Judged by the neighbour distance in a copper surface, PBE comes nearest to experiment and LDA lies farthest off; judged by the step height, the order is reversed. Yet in a cubic crystal one lattice constant fixes both lengths. The computed height is about 0.82 of the neighbour distance at every level, whereas the measured values give 0.77. The reversal therefore comes from the measured pair, not from the functionals.

## Measurement

Both values come from "Formation of Two-Dimensional Copper Selenide on Cu(111) at Very Low Selenium Coverage" (2016, doi:10.1002/cphc.201600207), a scanning tunnelling microscopy study.

| quantity, as the paper describes it | measured | unit | conditions | method | source |
| --- | --- | --- | --- | --- | --- |
| bond length: Cu-Cu nearest-neighbour separation in clean (111) terrace | 2.6 ± 0.1 (printed as 0.26 nm) | Å | 5 K | STM, atomic resolution; clean sputtered and annealed Cu(111), used as lateral calibration check | this paper |
| interlayer distance: monatomic step height on Cu(111) | 2.0 ± 0.1 (printed as 0.20 nm) | Å | 5 K | STM; Cu(111) atomic steps, used as vertical calibration check | this paper |

They are checks of the microscope's lateral and vertical scales, and the paper finds them in agreement with bulk values of 2.55 and 2.08 Å. The annealing consisted of holds at 850 K between sputtering cycles; in the last cycle the crystal cooled while still being sputtered.

## Plan and run

For the lattice of a simple metal, local and semilocal functionals should suffice: LDA is expected to give too short a lattice, PBE a slightly long one, and PBEsol something between. VASP relaxed the bulk cell at each level. Its neighbour distance became the surface vector, and its (111) plane spacing stands for the step height, because the terraces above and below a step relax alike.

A seven-layer slab shows the surface relaxation itself. Relaxing it took about a quarter of an hour of CPU time with PBE or PBEsol, and 50 min with LDA, which had a denser mesh and needed ten ionic steps instead of five.

The PBEsol calculation on the relaxed slab follows; `GGA = PS` selects the functional, and the ions stay where the relaxation left them.

Input file:

```
=== INCAR ===
  PREC = Accurate
  ENCUT = 520
  EDIFF = 1E-7
  ISMEAR = 1
  SIGMA = 0.1
  LREAL = F
  LASPH = T
  NELM = 80
  ALGO = Fast
  ISIF = 2
  LWAVE = F
  LCHARG = F
  LDIPOL = T
  IDIPOL = 3
  DIPOL = 0.5 0.5 0.500
  GGA = PS
  LVHAR = T
  LVACPOTAV = T
  ICORELEVEL = 1
  KPAR = 4
=== KPOINTS ===
Automatic mesh
0
Gamma
  15 15 1
=== POSCAR ===
Cu
1.0
    2.5241746300      0.0000000000      0.0000000000
   -1.2620873200      2.1859993600      0.0000000000
    0.0000000000      0.0000000000     27.3658797500
  Cu
     7
Direct
     0.6666666699999979    0.3333333300000021    0.2744061395758078
     0.3333333300000021    0.6666666699999979    0.3490905627727588
     0.0000000000000000    0.0000000000000000    0.4244861341497891
     0.6666666699999979    0.3333333300000021    0.5000000000000000
     0.3333333300000021    0.6666666699999979    0.5755138658502109
     0.0000000000000000    0.0000000000000000    0.6509094372272411
     0.6666666699999979    0.3333333300000021    0.7255938604241924
=== PAW datasets ===
Cu (PBE set)
[the cell comes from an earlier relaxation]
```

Command:

```
mpirun -np 4 vasp_std > vasp.out
```

Printed output ([...] marks what is left out):

```
--- OSZICAR ---
N       E                     dE             d eps       ncg     rms          rms(c)
[...]
RMM:  25    -0.290746128483E+02   -0.27691E-06   -0.38585E-08  1538   0.187E-03    0.156E-04
RMM:  26    -0.290746129454E+02   -0.97178E-07   -0.26732E-08  1512   0.179E-03
   1 F= -.29074613E+02 E0= -.29074693E+02  d E =0.239949E-03
--- OUTCAR ---
 The point group associated with its full space group is D_3d.
 Subroutine INISYM returns: Found 12 space group operations
 Found     27 irreducible k-points:
[...]
  in kB      -18.8361329    -18.8361331     -1.2105550      0.0000000      0.0000000      0.0000000
  external PRESSURE =     -12.9609403 kB  Pullay stress =       0.0000000 kB
[...]
 VOLUME and BASIS-vectors are now :
  energy-cutoff  :      520.00
  volume of cell :      151.00
      direct lattice vectors                 reciprocal lattice vectors
     2.524174630  0.000000000  0.000000000     0.396169103  0.228728339  0.000000000
    -1.262087320  2.185999360  0.000000000     0.000000000  0.457456676  0.000000000
     0.000000000  0.000000000 27.365879750     0.000000000  0.000000000  0.036541855
[...]
 POSITION                                       TOTAL-FORCE (eV/Angst)
      1.26209      0.72867      7.50937         0.000000     -0.000000      0.002841
     -0.00000      1.45733      9.55317        -0.000000      0.000000      0.006240
      0.00000      0.00000     11.61644        -0.000000      0.000000     -0.011234
      1.26209      0.72867     13.68294        -0.000000      0.000000      0.000000
     -0.00000      1.45733     15.74944         0.000000     -0.000000      0.011234
      0.00000      0.00000     17.81271         0.000000     -0.000000     -0.006240
      1.26209      0.72867     19.85651        -0.000000      0.000000     -0.002841
[...]
  FREE ENERGIE OF THE ION-ELECTRON SYSTEM (eV)
  free  energy   TOTEN  =       -29.0746129454 eV
  energy  without entropy=      -29.0748528949  energy(sigma->0) =      -29.07469293
[...]
 Fermi energy:         1.9274112302
 dipolmoment           0.000000      0.000000      0.000002 electrons x Angstroem
 vacuum level on the upper side and lower side of the slab         6.851         6.851
[1s core levels in eV, from OUTCAR, in the order of POSCAR]
  -8846.877 -8847.214 -8847.287 -8847.280 -8847.287 -8847.214 -8846.877
```

It took 2.3 min of wall time (7.3 min of CPU time) on 4 MPI ranks of Intel Xeon Platinum 8259CL at 2.50GHz (Skylake/Cascade Lake), shared host; peak memory 0.35 GiB.

The first lattice vector, 2.524 Å, is the neighbour distance compared below. The last energy change is below `EDIFF`. Heights in the `POSITION` block give an outermost spacing of 2.044 Å, against 2.061 Å in the bulk, so the top layers alone would understate the step. The negative in-plane stress means that a free film would shrink sideways; the held vector represents the thick crystal beneath.

## Comparison

| quantity | unit | measured | PBE: value, miss | PBEsol: value, miss | LDA: value, miss |
| --- | --- | --- | --- | --- | --- |
| Cu–Cu distance in (111) terrace | Å | 2.6 ± 0.1 | 2.571, −0.029 (−1.1 %) | 2.524, −0.076 (−2.9 %) | 2.492, −0.108 (−4.1 %) |
| Cu(111) single step height | Å | 2.0 ± 0.1 | 2.099, +0.099 (+5.0 %) | 2.061, +0.061 (+3.0 %) | 2.035, +0.035 (+1.8 %) |

Only the LDA neighbour distance leaves the stated range, by 0.008 Å. That is no evidence against it, since the measured value has two figures and the paper does not define its ±. PBE and PBEsol differ by 1.9 %, less than the 2 % that the paper estimates as its smallest detectable lattice deviation. Its selenium spacings, 4.5 ± 0.2 and 4.4 ± 0.2 Å, both matched to $\sqrt{3}$ times the neighbour distance, are no sharper a test.

The bulk values are. Against 2.55 Å, PBE is 0.8 % long, PBEsol 1.0 % short and LDA 2.3 % short; the bulk step height gives nearly the same misses. The runs omit zero-point and thermal motion, which together lengthen copper's lattice by roughly half a per cent at room temperature, a recalled figure. Allowing for them would enlarge PBE's excess and reduce the other two shortfalls. If the bulk values hold for room temperature, that puts PBEsol nearest; but the paper states no temperature for them, and for a cold crystal the shift is smaller and PBE and PBEsol nearly tie. LDA stays farthest off either way. Its denser mesh concerns only the slab, since all three bulk cells were relaxed on the same 18×18×18 mesh with a 600 eV cutoff.

The relaxed volumes lie 4 % (PBEsol) and 7 % (LDA) below the starting cell, and the slabs inherit this. It is the same shortening seen in volume, and usual for these functionals in copper.

## What remains open

Rounding can turn 2.55 Å into 2.6 Å, but not 2.08 Å into 2.0 Å. The low step height may be scatter, a vertical scale a few per cent off, or a tilt left after image levelling; these are conjectures, which unrounded heights from many steps could test. Until then, LDA's 2.035 Å earns no credit for lying closest to the measured 2.0 Å.
